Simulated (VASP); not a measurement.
## A VASP study of MnO2 (Pyrolusite) (PBEsol + D3(BJ) + U): structure first, properties next

Aim: relax MnO2 (Pyrolusite) with PBEsol + D3(BJ) + U, compute its properties on that cell and hold them against experiment. The steps: magnetic order: ferromagnetic, magnetic order: antiferromagnetic within the cell, magnetic order: antiferromagnetic, q = (0, 0, 1/2), magnetic order: antiferromagnetic, q = (1/2, 1/2, 1/2), magnetic order: antiferromagnetic, q = (1/2, 1/2, 0), the orders side by side, relaxing cell and atoms (PBEsol + D3(BJ) + U), density, ELF and potential (PBEsol + D3(BJ) + U), band structure (PBEsol + D3(BJ) + U), total and projected DOS (PBEsol + D3(BJ) + U) and independent-particle dielectric function (PBEsol + D3(BJ) + U). The start is a cell from a database of measured crystal structures.

Method: PBEsol with D3(BJ), DFT+U (Mn d 5 eV), spin-polarised from a ferromagnetic start; plane waves and PAW (Mn_pv, O), in the first sound run; inputs show where later runs differ, in VASP 6.6.1.

Experimental background.

“Micromotors of MnO2 for the Recovery of Microplastics” (2024, pmc:10821339) reports for MnO2, beta-MnO2 (pyrolusite, rutile type), tetragonal, by powder XRD, Rietveld refinement (hydrothermal synthesis at 210 C, prismatic crystals 2-3 um long): lattice constant a (a = b, tetragonal cell) 4.4001 ± 0.0001 Å; lattice constant c (c, tetragonal cell) 2.8739 ± 0.0001 Å [identical c value is printed for the alpha-MnO2 sample, so a copying error in one of them …].

For MnO2, rutile (bulk crystal), “Local electronic structure of dilute hydrogen in beta-MnO2” (2024, arxiv:2401.02109) quotes earlier work: moment of Mn (ordered Mn moment in helical phase) 2.34 μB [Earlier experimental value quoted in discussion; measurement temperature and sample not …].

**1. Set-up**

It takes space group P4_2/mnm (No. 136, tetragonal). Conventional cell: a = 4.398 Å, b = 4.398 Å, c = 2.873 Å, α = 90.00°, β = 90.00°, γ = 90.00°. Nearest to Mn lie 6 O at 1.88 to 1.90 Å. Nearest to O lie 3 Mn at 1.88 to 1.90 Å. Farther neighbours and most contacts between anions are not listed.

Structure file:

```cif
data_structure
_symmetry_space_group_name_H-M 'P 1'
_symmetry_Int_Tables_number 1
_cell_length_a 4.3983
_cell_length_b 4.3983
_cell_length_c 2.8730
_cell_angle_alpha 90.000
_cell_angle_beta 90.000
_cell_angle_gamma 90.000
_cell_volume 55.58
loop_
_atom_site_label
_atom_site_type_symbol
_atom_site_fract_x
_atom_site_fract_y
_atom_site_fract_z
_atom_site_occupancy
Mn1 Mn 0.00000 0.00000 0.00000 1
Mn2 Mn 0.50000 0.50000 0.50000 1
O3 O 0.30515 0.30515 0.00000 1
O4 O 0.19485 0.80515 0.50000 1
O5 O 0.69485 0.69485 0.00000 1
O6 O 0.80515 0.19485 0.50000 1
```

**2. Magnetic order: ferromagnetic**

The properties of a magnet depend on its order, so a few collinear patterns are compared first on the cell as listed, beginning with all moments parallel. PBEsol restores the gradient expansion of exchange and is tuned for the cells of solids. A dispersion term adds the long-range attraction that semilocal functionals lack. D3 with Becke-Johnson damping keeps a finite attraction at short range. A Hubbard U penalises fractional filling of the localised shell, which semilocal functionals favour.

Input file INCAR:

```
SYSTEM = MnO2
PREC = Accurate
ENCUT = 520
EDIFF = 1E-06
NELM = 100
ISMEAR = 0
SIGMA = 0.05
LREAL = .FALSE.
ALGO = Normal
GGA = PS
IVDW = 12
NBANDS = 39
ISPIN = 2
MAGMOM = 4 4 0 0 0 0
LDAU = .TRUE.
LDAUTYPE = 2
LDAUL = 2 -1
LDAUU = 5 0
LDAUJ = 0 0
LDAUPRINT = 1
LASPH = .TRUE.
LMAXMIX = 4
LORBIT = 11
LWAVE = .FALSE.
LCHARG = .FALSE.
KPAR = 8
ISIF = 2
```

Input file POSCAR:

```
MnO2
1.0
    4.3983000000      0.0000000000      0.0000000000
    0.0000000000      4.3983000000      0.0000000000
    0.0000000000      0.0000000000      2.8730000000
Mn O
2 4
Direct
    0.0000000000      0.0000000000      0.0000000000
    0.5000000000      0.5000000000      0.5000000000
    0.3051500000      0.3051500000      0.0000000000
    0.1948500000      0.8051500000      0.5000000000
    0.6948500000      0.6948500000      0.0000000000
    0.8051500000      0.1948500000      0.5000000000
```

Input file KPOINTS:

```
Automatic mesh
0
Gamma
5 5 8
0 0 0
```

The projector-augmented-wave data sets are Mn_pv and O (PBE family, release 64).

The run is started by

```sh
> mpirun -np 8 vasp_std
```

What it wrote:

```text
[banner, memory and clock lines left out]
running    8 mpi-ranks, on    1 nodes
 distrk:  each k-point on    1 cores,    8 groups
 distr:  one band on    1 cores,    1 groups

 POSCAR found type information on POSCAR MnO
 POSCAR found :  2 types and       6 ions
|                                                                             |
|           W    W    AA    RRRRR   N    N  II  N    N   GGGG   !!!           |
|           W    W   A  A   R    R  NN   N  II  NN   N  G    G  !!!           |
|           W    W  A    A  R    R  N N  N  II  N N  N  G       !!!           |
|           W WW W  AAAAAA  RRRRR   N  N N  II  N  N N  G  GGG   !            |
|           WW  WW  A    A  R   R   N   NN  II  N   NN  G    G                |
|           W    W  A    A  R    R  N    N  II  N    N   GGGG   !!!           |
|                                                                             |
|     For optimal performance we recommend to set                             |
|       NCORE = 2 up to number-of-cores-per-socket                            |
|     NCORE specifies how many cores store one orbital (NPAR=cpu/NCORE).      |
|     This setting can greatly improve the performance of VASP for DFT.       |
|     The default, NCORE=1 might be grossly inefficient on modern             |
|     multi-core architectures or massively parallel machines. Do your        |
|     Unfortunately you need to use the default for GW and RPA                |
|     calculations (for HF NCORE is supported but not extensively tested      |
|     yet).                                                                   |
|                                                                             |

|                                                                             |
|               ----> ADVICE to this user running VASP <----                  |
|                                                                             |
|     You enforced a specific xc type in the INCAR file but a different       |
|     [... a line on the potential file left out ...]
|     I HOPE YOU KNOW WHAT YOU ARE DOING!                                     |
|                                                                             |

 LDA part: xc-table for (Slater+PW92), standard interpolation
 POSCAR, INCAR and KPOINTS ok, starting setup
 FFT: planning ... GRIDC
 FFT: planning ... GRID_SOFT
 FFT: planning ... GRID
 WAVECAR not read
 entering main loop
       N       E                     dE             d eps       ncg     rms          rms(c)
DAV:   1     0.625199610119E+03    0.62520E+03   -0.27301E+04  4760   0.156E+03
DAV:   2     0.351478839149E+00   -0.62485E+03   -0.57224E+03  4823   0.466E+02
DAV:   3    -0.554398409238E+02   -0.55791E+02   -0.54865E+02  5310   0.150E+02
DAV:   4    -0.563552037098E+02   -0.91536E+00   -0.91405E+00  5317   0.205E+01
DAV:   5    -0.563634774501E+02   -0.82737E-02   -0.82731E-02  5170   0.201E+00    0.450E+01
DAV:   6    -0.460132584883E+02    0.10350E+02   -0.57711E+01  5629   0.915E+01    0.396E+01
DAV:   7    -0.442509070101E+02    0.17624E+01   -0.31929E+01  5086   0.635E+01    0.196E+01
DAV:   8    -0.434758519685E+02    0.77506E+00   -0.25145E+00  5236   0.155E+01    0.827E+00
DAV:   9    -0.435240873659E+02   -0.48235E-01   -0.78068E-01  5581   0.108E+01    0.492E+00
DAV:  10    -0.434426302761E+02    0.81457E-01   -0.37241E-01  5377   0.688E+00    0.147E+00
DAV:  11    -0.434500947590E+02   -0.74645E-02   -0.23864E-02  5365   0.124E+00    0.448E-01
DAV:  12    -0.434518636930E+02   -0.17689E-02   -0.38471E-03  5825   0.517E-01    0.350E-01
DAV:  13    -0.434522450607E+02   -0.38137E-03   -0.12901E-03  5268   0.256E-01    0.122E-01
DAV:  14    -0.434522827135E+02   -0.37653E-04   -0.19290E-04  5765   0.128E-01    0.555E-02
DAV:  15    -0.434523176459E+02   -0.34932E-04   -0.42108E-05  5205   0.469E-02    0.289E-02
DAV:  16    -0.434523180309E+02   -0.38494E-06   -0.13491E-05  5241   0.374E-02    0.928E-03
DAV:  17    -0.434523182349E+02   -0.20400E-06   -0.37880E-06  4635   0.182E-02
   1 F= -.44217459E+02 E0= -.44217131E+02  d E =-.655350E-03  mag=     6.0432
```

It took 11 s on 8 MPI ranks of Intel Xeon 6975P-C (Granite Rapids), shared host; peak memory 2.3 GiB.

The logs omit lines about the potential files and the build; timing stands in the text.

Parts of OUTCAR (step 2):

```text
ion  position               nearest neighbor table
   1  0.000  0.000  0.000-   4 1.88   6 1.88   4 1.88   6 1.88   5 1.90   3 1.90
   2  0.500  0.500  0.500-   3 1.88   5 1.88   3 1.88   5 1.88   4 1.90   6 1.90
   3  0.305  0.305  0.000-   2 1.88   2 1.88   1 1.90
   4  0.195  0.805  0.500-   1 1.88   1 1.88   2 1.90
   5  0.695  0.695  0.000-   2 1.88   2 1.88   1 1.90
   6  0.805  0.195  0.500-   1 1.88   1 1.88   2 1.90

  LATTYP: Found a simple tetragonal cell.
 ALAT       =     4.3983000000
 C/A-ratio  =     0.6532069209

 Subroutine GETGRP returns: Found 16 space group operations
 (whereof  8 operations were pure point group operations)

The static configuration has the point symmetry D_2h.
 The point group associated with its full space group is D_4h.

 Found     30 irreducible k-points:

   k-points           NKPTS =     30   k-points in BZ     NKDIM =     30   number of bands    NBANDS=     39

   dimension x,y,z NGX =    36 NGY =   36 NGZ =   24
   dimension x,y,z NGXF=    72 NGYF=   72 NGZF=   48

   ENCUT  =  520.0 eV  38.22 Ry    6.18 a.u.   8.18  8.18  5.34*2*pi/ulx,y,z

   NELECT =      50.0000    total number of electrons

 k-points in reciprocal lattice and weights: Automatic mesh
   0.00000000  0.00000000  0.00000000       0.005
   0.20000000  0.00000000  0.00000000       0.020
   0.40000000  0.00000000  0.00000000       0.020
   0.20000000  0.20000000  0.00000000       0.020
   0.40000000  0.20000000  0.00000000       0.040
   0.40000000  0.40000000  0.00000000       0.020
   0.00000000  0.00000000  0.12500000       0.010
   0.20000000  0.00000000  0.12500000       0.040
   0.40000000  0.00000000  0.12500000       0.040
[...]
0.40000000  0.20000000  0.50000000       0.040
   0.40000000  0.40000000  0.50000000       0.020

atom =   1  type =  1  l = 2

 onsite density matrix

spin component  1

  0.6539  0.0000  0.1809  0.0000 -0.0000
  0.0000  0.7490  0.0000  0.2193  0.0000
  0.1809  0.0000  0.8488  0.0000  0.0000
  0.0000  0.2193  0.0000  0.7490  0.0000
 -0.0000  0.0000  0.0000  0.0000  0.9747

spin component  2

  0.2253  0.0000 -0.1071  0.0000  0.0000
  0.0000  0.2139  0.0000 -0.1156  0.0000
 -0.1071  0.0000  0.1351  0.0000  0.0000
  0.0000 -0.1156  0.0000  0.2139  0.0000
  0.0000  0.0000  0.0000  0.0000  0.1021

 occupancies and eigenvectors

  o =  0.0639  v =  0.0000  0.0000  0.0000  0.0000  0.0000 -0.5533 -0.0000 -0.8330  0.0000  0.0000      0.0000  0.0000  0.0000  0.0000  0.0000  0.0000  0.0000  0.0000  0.0000  0.0000
  o =  0.0983  v =  0.0000  0.0000  0.0000  0.0000  0.0000  0.0000  0.7071  0.0000  0.7071  0.0000      0.0000  0.0000  0.0000  0.0000  0.0000  0.0000  0.0000  0.0000  0.0000  0.0000
  o =  0.1021  v =  0.0000  0.0000  0.0000  0.0000  0.0000 -0.0000  0.0000 -0.0000  0.0000 -1.0000      0.0000  0.0000  0.0000  0.0000  0.0000  0.0000  0.0000  0.0000  0.0000  0.0000
  o =  0.2964  v =  0.0000  0.0000  0.0000  0.0000  0.0000 -0.8330 -0.0000  0.5533  0.0000  0.0000      0.0000  0.0000  0.0000  0.0000  0.0000  0.0000  0.0000  0.0000  0.0000  0.0000
  o =  0.3295  v =  0.0000  0.0000  0.0000  0.0000  0.0000  0.0000  0.7071  0.0000 -0.7071  0.0000      0.0000  0.0000  0.0000  0.0000  0.0000  0.0000  0.0000  0.0000  0.0000  0.0000
  o =  0.5297  v =  0.0000  0.7071  0.0000 -0.7071 -0.0000  0.0000  0.0000  0.0000  0.0000  0.0000      0.0000  0.0000  0.0000  0.0000  0.0000  0.0000  0.0000  0.0000  0.0000  0.0000
  o =  0.5459  v =  0.8585  0.0000 -0.5127  0.0000  0.0000  0.0000  0.0000  0.0000  0.0000  0.0000      0.0000  0.0000  0.0000  0.0000  0.0000  0.0000  0.0000  0.0000  0.0000  0.0000
  o =  0.9569  v =  0.5127 -0.0000  0.8585  0.0000 -0.0000  0.0000  0.0000  0.0000  0.0000  0.0000      0.0000  0.0000  0.0000  0.0000  0.0000  0.0000  0.0000  0.0000  0.0000  0.0000
  o =  0.9683  v =  0.0000 -0.7071  0.0000 -0.7071  0.0000  0.0000  0.0000  0.0000  0.0000  0.0000      0.0000  0.0000  0.0000  0.0000  0.0000  0.0000  0.0000  0.0000  0.0000  0.0000
  o =  0.9747  v =  0.0000  0.0000  0.0000  0.0000  1.0000  0.0000  0.0000  0.0000  0.0000  0.0000      0.0000  0.0000  0.0000  0.0000  0.0000  0.0000  0.0000  0.0000  0.0000  0.0000

atom =   2  type =  1  l = 2

 onsite density matrix

spin component  1

  0.6539  0.0000 -0.1809  0.0000 -0.0000
  0.0000  0.7490  0.0000 -0.2193  0.0000
 -0.1809  0.0000  0.8488  0.0000  0.0000
  0.0000 -0.2193  0.0000  0.7490  0.0000
 -0.0000  0.0000  0.0000  0.0000  0.9747

spin component  2

  0.2253  0.0000  0.1071  0.0000  0.0000
  0.0000  0.2139  0.0000  0.1156  0.0000
  0.1071  0.0000  0.1351  0.0000 -0.0000
  0.0000  0.1156  0.0000  0.2139  0.0000
  0.0000  0.0000 -0.0000  0.0000  0.1021

 occupancies and eigenvectors

  o =  0.0639  v =  0.0000  0.0000  0.0000  0.0000  0.0000 -0.5533 -0.0000  0.8330  0.0000  0.0000      0.0000  0.0000  0.0000  0.0000  0.0000  0.0000  0.0000  0.0000  0.0000  0.0000
  o =  0.0983  v =  0.0000  0.0000  0.0000  0.0000  0.0000  0.0000 -0.7071  0.0000  0.7071 -0.0000      0.0000  0.0000  0.0000  0.0000  0.0000  0.0000  0.0000  0.0000  0.0000  0.0000
  o =  0.1021  v =  0.0000  0.0000  0.0000  0.0000  0.0000 -0.0000  0.0000  0.0000  0.0000 -1.0000      0.0000  0.0000  0.0000  0.0000  0.0000  0.0000  0.0000  0.0000  0.0000  0.0000
  o =  0.2964  v =  0.0000  0.0000  0.0000  0.0000  0.0000 -0.8330 -0.0000 -0.5533  0.0000  0.0000      0.0000  0.0000  0.0000  0.0000  0.0000  0.0000  0.0000  0.0000  0.0000  0.0000
  o =  0.3295  v =  0.0000  0.0000  0.0000  0.0000  0.0000  0.0000 -0.7071  0.0000 -0.7071 -0.0000      0.0000  0.0000  0.0000  0.0000  0.0000  0.0000  0.0000  0.0000  0.0000  0.0000
  o =  0.5297  v =  0.0000 -0.7071  0.0000 -0.7071  0.0000  0.0000  0.0000  0.0000  0.0000  0.0000      0.0000  0.0000  0.0000  0.0000  0.0000  0.0000  0.0000  0.0000  0.0000  0.0000
  o =  0.5459  v =  0.8585  0.0000  0.5127  0.0000 -0.0000  0.0000  0.0000  0.0000  0.0000  0.0000      0.0000  0.0000  0.0000  0.0000  0.0000  0.0000  0.0000  0.0000  0.0000  0.0000
  o =  0.9569  v = -0.5127 -0.0000  0.8585  0.0000 -0.0000  0.0000  0.0000  0.0000  0.0000  0.0000      0.0000  0.0000  0.0000  0.0000  0.0000  0.0000  0.0000  0.0000  0.0000  0.0000
  o =  0.9683  v =  0.0000 -0.7071 -0.0000  0.7071 -0.0000  0.0000  0.0000  0.0000  0.0000  0.0000      0.0000  0.0000  0.0000  0.0000  0.0000  0.0000  0.0000  0.0000  0.0000  0.0000
  o =  0.9747  v = -0.0000 -0.0000  0.0000  0.0000  1.0000  0.0000  0.0000  0.0000  0.0000  0.0000      0.0000  0.0000  0.0000  0.0000  0.0000  0.0000  0.0000  0.0000  0.0000  0.0000

 average (electrostatic) potential at core
       1 -70.8363       2 -70.8363       3 -69.6745       4 -69.6745       5 -69.6745
       6 -69.6745

 E-fermi :   4.8961

 spin component 1
 k-point     1 :       0.0000    0.0000    0.0000
  band No.  band energies     occupation
    ...
     24       3.6207      1.00000
     25       3.8617      1.00000
     26       4.4134      1.00000
     27       4.4154      1.00000
     28       4.4154      1.00000
     29       5.0153      0.00037
     30       7.7722      0.00000
     31       7.7722      0.00000
     32       8.2769      0.00000
     33      12.8770      0.00000
    ...

 k-point     2 :       0.2000    0.0000    0.0000
  band No.  band energies     occupation
    ...
     24       3.5321      1.00000
     25       3.7763      1.00000
     26       3.8245      1.00000
     27       4.0296      1.00000
     28       4.8340      0.96043
     29       5.5292      0.00000
     30       7.6962      0.00000
     31       7.7246      0.00000
     32       8.1343      0.00000
     33      13.4350      0.00000
    ...

 k-point     3 :       0.4000    0.0000    0.0000
  band No.  band energies     occupation
    ...
     24       3.2915      1.00000
     25       3.4359      1.00000
     26       3.5819      1.00000
     27       3.9515      1.00000
     28       4.3950      1.00000
     29       6.6890      0.00000
     30       7.5979      0.00000
     31       7.6148      0.00000
     32       7.6272      0.00000
     33      14.6625      0.00000
    ...

 k-point     4 :       0.2000    0.2000    0.0000
  band No.  band energies     occupation
    ...
     24       3.1406      1.00000
     25       3.5534      1.00000
     26       3.7518      1.00000
     27       4.4875      1.00000
     28       4.7681      0.99985
     29       5.5774      0.00000
     30       7.6133      0.00000
     31       7.7561      0.00000
     32       7.9407      0.00000
     33      13.9396      0.00000
    ...

 k-point     5 :       0.4000    0.2000    0.0000
  band No.  band energies     occupation
    ...
     24       2.9629      1.00000
     25       3.3294      1.00000
     26       3.4470      1.00000
     27       4.3781      1.00000
     28       4.5684      1.00000
     29       6.3973      0.00000
     30       7.3266      0.00000
     31       7.6040      0.00000
     32       7.6927      0.00000
     33      15.0546      0.00000
    ...

 k-point     6 :       0.4000    0.4000    0.0000
  band No.  band energies     occupation
    ...
     24       3.1155      1.00000
     25       3.1185      1.00000
     26       3.4382      1.00000
     27       4.6722      1.00000
     28       4.7044      1.00000
     29       6.1172      0.00000
     30       6.6300      0.00000
     31       7.6796      0.00000
     32       7.7310      0.00000
     33      15.9386      0.00000
    ...

 Edisp (eV)   -0.76514

  Total       0.57020     0.57020     2.08974     0.00000     0.00000     0.00000
  in kB      16.43726    16.43726    60.24185     0.00000     0.00000     0.00000
  external pressure =       31.04 kB  Pullay stress =        0.00 kB

  energy-cutoff  :      520.00
  volume of cell :       55.58
      direct lattice vectors                 reciprocal lattice vectors
     4.398300000  0.000000000  0.000000000     0.227360571  0.000000000  0.000000000
     0.000000000  4.398300000  0.000000000     0.000000000  0.227360571  0.000000000
     0.000000000  0.000000000  2.873000000     0.000000000  0.000000000  0.348068221

 POSITION                                       TOTAL-FORCE (eV/Angst)
 -----------------------------------------------------------------------------------
      0.00000      0.00000      0.00000         0.000000      0.000000      0.000000
      2.19915      2.19915      1.43650         0.000000      0.000000      0.000000
      1.34214      1.34214      0.00000        -0.045559     -0.045559      0.000000
      0.85701      3.54129      1.43650         0.045559     -0.045559      0.000000
      3.05616      3.05616      0.00000         0.045559      0.045559     -0.000000
      3.54129      0.85701      1.43650        -0.045559      0.045559     -0.000000
 -----------------------------------------------------------------------------------
    total drift:                                0.000000      0.000000      0.000000

  FREE ENERGIE OF THE ION-ELECTRON SYSTEM (eV)
  ---------------------------------------------------
  free  energy   TOTEN  =       -44.2174586909 eV

  energy  without entropy=      -44.2168033413  energy(sigma->0) =      -44.21713102

 total charge
# of ion       s       p       d       tot
------------------------------------------
    1        0.366   6.490   4.832  11.688
    2        0.366   6.490   4.832  11.688
    3        1.563   3.469   0.000   5.032
    4        1.563   3.469   0.000   5.032
    5        1.563   3.469   0.000   5.032
    6        1.563   3.469   0.000   5.032
--------------------------------------------------
tot          6.983  26.856   9.664  43.503

 magnetization (x)
# of ion       s       p       d       tot
------------------------------------------
    1        0.018   0.031   3.082   3.131
    2        0.018   0.031   3.082   3.131
    3       -0.003  -0.077   0.000  -0.081
    4       -0.003  -0.077   0.000  -0.081
    5       -0.003  -0.077   0.000  -0.081
    6       -0.003  -0.077   0.000  -0.081
--------------------------------------------------
tot          0.024  -0.248   6.164   5.940

[... 6 further parts left out ...]
```

The k-mesh is coarse for a metal. The PAW data sets were made with PBE, which is usual practice but a small mismatch for other functionals. At this level the cell is under a pressure of 3.1 GPa, so at these settings it is away from equilibrium.

This step gave:

```yaml
scf_cycles: 17
electrons: 50
bands: 39
irreducible_k_points: 30
symmetry_operations: 16
free_energy_toten: -44.22 eV
energy_at_zero_smearing: -44.22 eV
fermi_energy: 4.896 eV
pressure: 3.104 GPa
moment_of_the_cell_from_the_last_line_of_the_log: 6.043 μB
metallic: yes
```

Spin moment in the PAW sphere by atom:

```csv
atom,spin moment in the PAW sphere (μB)
Mn1,3.13
Mn2,3.13
O3,-0.08
O4,-0.08
O5,-0.08
O6,-0.08
```

The run ends ferromagnetic with a largest moment of 3.13 μB, and the mesh shows no gap.

(Continued in part 2 of 10.)

[Lines on the potential files, build, host, timing and source positions are cut from VASP's logs without a mark.]

[Logs are printed without paths, hosts, clocks, repeated set-up lines and the standing remarks that a program may print on its own settings, such as how far it seeks lower states.]

[Hosts, paths, dates, database ids (printed as entryN), source tags and the programs' standing remarks are cut or masked in the printed files.]

[A measured line is paired with the nearest computed mode of its activity, which favours agreement.]

[In band tables of VASP the shares of atoms and orbitals are scaled to a sum of 1 inside the atoms' spheres.]
